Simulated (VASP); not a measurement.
# Li3CrPCO7 (P1) in VASP: single point with PBEsol+U

Aim: the single point of Li3CrPCO7 with PBEsol+U.

All numbers are computed with VASP 6.6.1; they aren't measurements. Logs are shortened: lines on timing, memory, paths and dates and some standing lists are left out, and cuts for length are marked.

## Step 1: The structure

The typed cell holds 26 atoms: a = 4.973 Å, b = 6.531 Å, c = 8.579 Å, α = 89.99°, β = 85.22°, γ = 90.00°.

The cell comes from a database or a generator and needn't be the stable form of this composition.

## Step 2: Single point, PBEsol+U, collinear spin, typed start

File INCAR:

```
PREC     = Accurate       # precision mode
ENCUT    = 520            # plane-wave cutoff, eV
EDIFF    = 1E-6           # SCF threshold, eV
ISMEAR   = -1             # smearing method
SIGMA    = 0.02           # smearing width, eV
LREAL    = Auto         
LASPH    = T              # aspherical terms in the spheres
NELM     = 150            # most SCF steps
ALGO     = Normal         # electronic algorithm
ISIF     = 2              # what is computed and relaxed
LWAVE    = F              # write WAVECAR
LCHARG   = F              # write CHGCAR
ISPIN    = 2              # spin polarisation
MAGMOM   = 4 4 0 0 0 0 0 0 0 0 0 0 0 0 0 0 0 0 0 0 0 0 0 0 0 0 # initial moments
LORBIT   = 11             # projections on sites
LMAXMIX  = 4              # l up to which the mixer works
LDAU     = T              # DFT+U
LDAUTYPE = 2            
LDAUL    = 2 -1 -1 -1 -1  # shell
LDAUU    = 3.7 0 0 0 0    # U, eV
LDAUJ    = 0 0 0 0 0    
LDAUPRINT= 1            
GGA      = PS             # functional
NBANDS   = 95             # bands
KPAR     = 4
```

File KPOINTS:

```
Automatic mesh
0
Gamma
  4 3 3
```

File POSCAR:

```
Li3CrPCO7
1.0
    4.9732031377      0.0000000000      0.0000000000
    0.0002852614      6.5311880322      0.0000000000
    0.7156221570      0.0018163814      8.5492868656
Cr P O C Li
2 2 14 2 6
Direct
    0.2680547541      0.9907217202      0.2605218088
    0.7321024707      0.4905882982      0.7394893063
    0.2488839993      0.7928683435      0.6073446578
    0.7512155154      0.2929125785      0.3926768126
    0.5630584074      0.7859100779      0.6007171705
    0.4370370885      0.2859993636      0.3993397676
    0.8314592549      0.2845947184      0.5656725518
    0.1687030382      0.7846577039      0.4343375164
    0.1305672489      0.9837894600      0.6881314444
    0.8695468230      0.4838733824      0.3118828964
    0.1327152318      0.5979353863      0.6957818103
    0.8673231788      0.0979978049      0.3042231884
    0.4924799747      0.2472667494      0.8165038310
    0.5072947655      0.7472622558      0.1833906413
    0.5655700051      0.6265973373      0.9411027632
    0.4344298299      0.1268277316      0.0589087388
    0.1008711099      0.3037096153      0.9613817468
    0.8988770746      0.8038223059      0.0385042870
    0.3374392085      0.2277743769      0.9460932132
    0.6624048682      0.7277434085      0.0538361126
    0.2235223902      0.2625967403      0.6183117671
    0.7765627667      0.7627183414      0.3816258385
    0.7432619100      1.0285590652      0.6904845417
    0.2567247548      0.5286322779      0.3096645628
    0.1685762954      0.6173245123      0.9277259750
    0.8313160355      0.1173124444      0.0723460499
```

Potentials or basis: VASP PAW PBE potentials, release 64 (Cr_pv, P, O, C, Li_sv).

Run with:

```console
> cat potpaw_PBE.64/Cr_pv/POTCAR potpaw_PBE.64/P/POTCAR potpaw_PBE.64/O/POTCAR potpaw_PBE.64/C/POTCAR potpaw_PBE.64/Li_sv/POTCAR > POTCAR
> mpirun -np 4 vasp_std > vasp.out
```

OUTCAR:

```text
PREC = Accurate
   ENCUT = 520
   EDIFF = 1E-6
   ISMEAR = -1
   LREAL = Auto
   LASPH = T
   NELM = 150
   ISIF = 2
   ISPIN = 2
   LORBIT = 11
   GGA = PS

 ion  position               nearest neighbor table
   1  0.268  0.991  0.261-   8 2.04  16 2.06  14 2.06  12 2.12   6 2.45
   2  0.732  0.491  0.739-   7 2.04  15 2.06  13 2.06  11 2.12   5 2.45
   3  0.249  0.793  0.607-   9 1.52   5 1.56  11 1.57   8 1.57
   4  0.751  0.293  0.393-  10 1.52   6 1.56  12 1.57   7 1.57
   5  0.563  0.786  0.601-   3 1.56  23 2.01  22 2.09   2 2.45
   6  0.437  0.286  0.399-   4 1.56  24 2.01  21 2.08   1 2.45
   7  0.831  0.285  0.566-   4 1.57  23 2.01   2 2.04  21 2.04
   8  0.169  0.785  0.434-   3 1.57  24 2.01   1 2.04  22 2.04
   9  0.131  0.984  0.688-   3 1.52  23 1.95  21 1.96
  10  0.870  0.484  0.312-   4 1.52  24 1.95  22 1.96
  11  0.133  0.598  0.696-   3 1.57  25 2.02   2 2.12
  12  0.867  0.098  0.304-   4 1.57  26 2.02   1 2.12
  13  0.492  0.247  0.817-  19 1.31   2 2.06  23 2.13  21 2.25
  14  0.507  0.747  0.183-  20 1.31   1 2.06  24 2.13  22 2.25
  15  0.566  0.627  0.941-  20 1.30  25 1.99   2 2.06
  16  0.434  0.127  0.059-  19 1.30  26 1.99   1 2.06
  17  0.101  0.304  0.961-  19 1.27  26 1.99  25 2.09
  18  0.899  0.804  0.039-  20 1.27  25 1.99  26 2.09
  19  0.337  0.228  0.946-  17 1.27  16 1.30  13 1.31
  20  0.662  0.728  0.054-  18 1.27  15 1.30  14 1.31
  21  0.224  0.263  0.618-   9 1.96   7 2.04   6 2.08  13 2.25
  22  0.777  0.763  0.382-  10 1.96   8 2.04   5 2.09  14 2.25
  23  0.743  0.029  0.690-   9 1.95   5 2.01   7 2.01  13 2.13
  24  0.257  0.529  0.310-  10 1.95   6 2.01   8 2.01  14 2.13
  25  0.169  0.617  0.928-  15 1.99  18 1.99  11 2.02  17 2.09
  26  0.831  0.117  0.072-  16 1.99  17 1.99  12 2.02  18 2.09

  LATTYP: Found a triclinic cell.
 ALAT       =     8.5791855255
 B/A-ratio  =     0.5796824329
 C/A-ratio  =     0.7612829935
 COS(alpha) =     0.0000436768
 COS(beta)  =     0.0002153628
 COS(gamma) =     0.0834137640

  Lattice vectors:

 A1 = (   0.7156221570,   0.0018163814,   8.5492868656)
 A2 = (   4.9732031377,   0.0000000000,   0.0000000000)
 A3 = (   0.0002852614,   6.5311880322,   0.0000000000)

Analysis of symmetry for initial positions (statically):
=====================================================================
 Subroutine PRICEL returns:
 Original cell was already a primitive cell.

 Routine SETGRP: Setting up the symmetry group for a
 triclinic supercell.

 Subroutine GETGRP returns: Found  1 space group operations
 (whereof  1 operations were pure point group operations)
 out of a pool of  2 trial point group operations.

The static configuration has the point symmetry C_1 .

Analysis of symmetry for dynamics (positions and initial velocities):
=====================================================================
 Subroutine PRICEL returns:
 Original cell was already a primitive cell.

 Routine SETGRP: Setting up the symmetry group for a
 triclinic supercell.

 Subroutine GETGRP returns: Found  1 space group operations
 (whereof  1 operations were pure point group operations)
 out of a pool of  2 trial point group operations.

The dynamic configuration has the point symmetry C_1 .

Analysis of structural, dynamic, and magnetic symmetry:
=====================================================================
 Subroutine PRICEL returns:
 Original cell was already a primitive cell.

 Routine SETGRP: Setting up the symmetry group for a
 triclinic supercell.

 Subroutine GETGRP returns: Found  1 space group operations
 (whereof  1 operations were pure point group operations)
 out of a pool of  2 trial point group operations.

The overall configuration has the point symmetry C_1 .

 Subroutine INISYM returns: Found  1 space group operations
 (whereof  1 operations are pure point group operations),
 and found     1 'primitive' translations

[... 208 lines left out ...]
  o =  0.9369  v = -0.4850 -0.6300 -0.4166  0.4313 -0.0906  0.0000  0.0000  0.0000  0.0000  0.0000      0.0000  0.0000  0.0000  0.0000  0.0000  0.0000  0.0000  0.0000  0.0000  0.0000
  o =  0.9411  v = -0.1779 -0.3030  0.1268 -0.3387  0.8636  0.0000  0.0000  0.0000  0.0000  0.0000      0.0000  0.0000  0.0000  0.0000  0.0000  0.0000  0.0000  0.0000  0.0000  0.0000

atom =   2  type =  1  l = 2

 onsite density matrix

spin component  1

  0.7517  0.2502  0.1791 -0.0005 -0.0755
  0.2502  0.5856 -0.2547  0.0106  0.1151
  0.1791 -0.2547  0.7444  0.0025  0.0826
 -0.0005  0.0106  0.0025  0.9220 -0.0115
 -0.0755  0.1151  0.0826 -0.0115  0.8995

spin component  2

  0.0479 -0.0261 -0.0246 -0.0054  0.0129
 -0.0261  0.0733  0.0354 -0.0054 -0.0130
 -0.0246  0.0354  0.0440 -0.0047 -0.0119
 -0.0054 -0.0054 -0.0047  0.0265 -0.0047
  0.0129 -0.0130 -0.0119 -0.0047  0.0329

 occupancies and eigenvectors

  o =  0.0152  v =  0.0000  0.0000  0.0000  0.0000  0.0000 -0.4183  0.1549 -0.7114 -0.5069 -0.1949      0.0000  0.0000  0.0000  0.0000  0.0000  0.0000  0.0000  0.0000  0.0000  0.0000
  o =  0.0229  v =  0.0000  0.0000  0.0000  0.0000  0.0000 -0.0101  0.4826 -0.4508  0.6339  0.4024      0.0000  0.0000  0.0000  0.0000  0.0000  0.0000  0.0000  0.0000  0.0000  0.0000
  o =  0.0255  v =  0.0000  0.0000  0.0000  0.0000  0.0000 -0.5695 -0.2611  0.1827 -0.1516  0.7424      0.0000  0.0000  0.0000  0.0000  0.0000  0.0000  0.0000  0.0000  0.0000  0.0000
  o =  0.0401  v =  0.0000  0.0000  0.0000  0.0000  0.0000  0.5399  0.4409  0.0597 -0.5635  0.4394      0.0000  0.0000  0.0000  0.0000  0.0000  0.0000  0.0000  0.0000  0.0000  0.0000
  o =  0.1209  v =  0.0000  0.0000  0.0000  0.0000  0.0000 -0.4574  0.6932  0.5037 -0.0268 -0.2365      0.0000  0.0000  0.0000  0.0000  0.0000  0.0000  0.0000  0.0000  0.0000  0.0000
  o =  0.1840  v = -0.4872  0.6827  0.4983 -0.0152 -0.2191  0.0000  0.0000  0.0000  0.0000  0.0000      0.0000  0.0000  0.0000  0.0000  0.0000  0.0000  0.0000  0.0000  0.0000  0.0000
  o =  0.9141  v =  0.3658  0.1579 -0.0742 -0.8042 -0.4347  0.0000  0.0000  0.0000  0.0000  0.0000      0.0000  0.0000  0.0000  0.0000  0.0000  0.0000  0.0000  0.0000  0.0000  0.0000
  o =  0.9270  v = -0.6020  0.1402 -0.7462 -0.2284  0.0943  0.0000  0.0000  0.0000  0.0000  0.0000      0.0000  0.0000  0.0000  0.0000  0.0000  0.0000  0.0000  0.0000  0.0000  0.0000
  o =  0.9369  v =  0.4848  0.6303 -0.4163  0.4316 -0.0905  0.0000  0.0000  0.0000  0.0000  0.0000      0.0000  0.0000  0.0000  0.0000  0.0000  0.0000  0.0000  0.0000  0.0000  0.0000
  o =  0.9411  v =  0.1771  0.3034  0.1268 -0.3385  0.8637  0.0000  0.0000  0.0000  0.0000  0.0000      0.0000  0.0000  0.0000  0.0000  0.0000  0.0000  0.0000  0.0000  0.0000  0.0000

 number of electron     143.9999990 magnetization       8.0000023

 Free energy of the ion-electron system (eV)
  ---------------------------------------------------
  ext. energy  EPLUGINS =         0.00000000
  ---------------------------------------------------
  free energy    TOTEN  =      -184.81088388 eV

  energy without entropy =     -184.81088388  energy(sigma->0) =     -184.81088388

 E-fermi :   3.2351     XC(G=0):  -9.8483

 val. band max:        2.7738494404   @ k =   0.5000   0.0000   0.0000
 cond. band min:       5.7180123312   @ k =   0.0000  -0.3333   0.3333
 fundamental gap:      2.9441628908
 Fermi energy:         3.2350888779

 spin component 1

 k-point     1 :       0.0000    0.0000    0.0000
  band No.  band energies     occupation
      1     -40.8564      1.00000
      2     -40.8536      1.00000
      3     -40.7112      1.00000
      4     -40.7086      1.00000
      5     -40.6958      1.00000
      6     -40.6926      1.00000
[... 1642 lines left out ...]
     83       8.9276      0.00000
     84       9.1407      0.00000
 Fermi energy:         3.2350888779

 spin component 2

 k-point     1 :       0.0000    0.0000    0.0000
  band No.  band energies     occupation
      1     -40.8559      1.00000
      2     -40.8532      1.00000
      3     -40.7105      1.00000
      4     -40.7080      1.00000
      5     -40.6954      1.00000
      6     -40.6922      1.00000
[... 1642 lines left out ...]
     83       9.4407      0.00000
     84       9.7887      0.00000
 [bands above 84 left out]

------------------------ aborting loop because EDIFF is reached ----------------------------------------

  FORCE on cell =-STRESS in cart. coord.  units (eV):
  Direction    XX          YY          ZZ          XY          YZ          ZX
  --------------------------------------------------------------------------------------
  -------------------------------------------------------------------------------------
  Total       -3.3990938     -2.1138787     -2.8422118      0.0012075     -0.0056566      2.5570855
  in kB      -19.6117094    -12.1964198    -16.3986743      0.0069672     -0.0326370     14.7535848
  external PRESSURE =     -16.0689345 kB  Pullay stress =       0.0000000 kB

 VOLUME and BASIS-vectors are now :
 -----------------------------------------------------------------------------
  energy-cutoff  :      520.00
  volume of cell :      277.69
      direct lattice vectors                 reciprocal lattice vectors
     4.973203138  0.000000000  0.000000000     0.201077650 -0.000008782 -0.016831299
     0.000285261  6.531188032  0.000000000     0.000000000  0.153111501 -0.000032530
     0.715622157  0.001816381  8.549286866     0.000000000  0.000000000  0.116968820

 POSITION                                       TOTAL-FORCE (eV/Angst)
 -----------------------------------------------------------------------------------
      1.51981      6.47106      2.22728        -0.002666      0.072266      0.008498
      4.17023      3.20547      6.32211         0.000634      0.072862     -0.007296
      1.67261      5.17948      5.19236        -0.020295     -0.045917     -0.043359
      4.01704      1.91378      3.35711         0.020997     -0.045319      0.044996
      3.23031      5.13402      5.13570         0.065150     -0.018058      0.009255
      2.45933      1.86864      3.41407        -0.064971     -0.020251     -0.011608
[... 18 lines left out ...]
      1.50244      4.03355      7.93140         0.000222     -0.008689      0.004305
      4.18611      0.76632      0.61851         0.000917     -0.007645     -0.006305
 -----------------------------------------------------------------------------------
    total drift:                               -0.001199     -0.015575      0.000199

  FREE ENERGIE OF THE ION-ELECTRON SYSTEM (eV)
  ---------------------------------------------------
  free  energy   TOTEN  =      -184.8108838775 eV

  energy  without entropy=     -184.8108838775  energy(sigma->0) =     -184.81088388

 total charge

# of ion       s       p       d       tot
------------------------------------------
    1        0.209   6.185   4.104  10.498
    2        0.209   6.185   4.104  10.498
    3        0.915   1.507   0.000   2.422
    4        0.915   1.507   0.000   2.422
    5        1.557   3.561   0.000   5.117
    6        1.557   3.561   0.000   5.117
[... 18 lines left out ...]
   25        2.018   0.054   0.000   2.072
   26        2.018   0.054   0.000   2.072
--------------------------------------------------
tot         37.843  69.351   8.209 115.403

 magnetization (x)

# of ion       s       p       d       tot
------------------------------------------
    1        0.049   0.026   3.667   3.743
    2        0.049   0.026   3.668   3.743
    3        0.003   0.005   0.000   0.008
    4        0.003   0.005   0.000   0.008
    5        0.003   0.009   0.000   0.012
    6        0.003   0.009   0.000   0.012
[... 18 lines left out ...]
   25        0.000   0.000   0.000   0.000
   26        0.000   0.000   0.000   0.000
--------------------------------------------------
tot          0.109   0.043   7.335   7.487
```

Run time: 15 min. Hardware: 4 MPI ranks of AMD EPYC 7R13 (Zen 3), shared host; peak memory 0.88 GiB.

Results:

| Quantity | Value |
| --- | --- |
| Free energy | -184.8109 eV |
| Largest force | 0.356 eV/Å |
| Band gap on the k mesh | 2.94 eV, indirect (least direct gap 3.02 eV) |
| Net moment | 8.00 μB per cell |
| Site moments | Cr +3.74; P +0.01; O +0.01, -0.01, +0.00, -0.02; C +0.01; Li +0.00 μB |
| Valence electrons inside the program's atomic spheres | Cr 10.50; P 2.42; O 5.12, 5.16, 5.13, 5.15; C 2.55; Li 2.06, 2.07 |

Forces on the atoms (eV/Å):
```
Cr  -0.003  0.072  0.008
Cr   0.001  0.073 -0.007
P   -0.020 -0.046 -0.043
P    0.021 -0.045  0.045
O    0.065 -0.018  0.009
O   -0.065 -0.020 -0.012
O    0.001 -0.065 -0.103
O   -0.002 -0.064  0.100
O   -0.010  0.031  0.029
O    0.009  0.030 -0.028
O    0.016 -0.009  0.017
O   -0.017 -0.009 -0.016
O    0.091 -0.011 -0.183
O   -0.091 -0.010  0.184
O   -0.093 -0.086 -0.162
O    0.094 -0.088  0.163
O   -0.325  0.139  0.017
O    0.327  0.140 -0.017
C    0.096 -0.027 -0.071
C   -0.098 -0.030  0.070
Li   0.003  0.014  0.001
Li  -0.002  0.013  0.001
Li  -0.006  0.017  0.004
Li   0.007  0.017 -0.005
Li   0.000 -0.009  0.004
Li   0.001 -0.008 -0.006
```

Eigenvalues of the final occupation matrices:
```tsv
site	spin	trace	eigenvalues
site 1 d	1	3.90	0.18 0.91 0.93 0.94 0.94
site 1 d	2	0.22	0.02 0.02 0.03 0.04 0.12
site 2 d	1	3.90	0.18 0.91 0.93 0.94 0.94
site 2 d	2	0.22	0.02 0.02 0.03 0.04 0.12
```

Caveat: the cutoff is under 1.25 times the usual one of these potentials, so pressure, stress and relaxed cells hold a basis-set (Pulay) error; the PAW data sets were made with another functional, which shifts forces and pressure a little; an odd mesh through Γ misses points on the zone boundary, where band edges often lie.
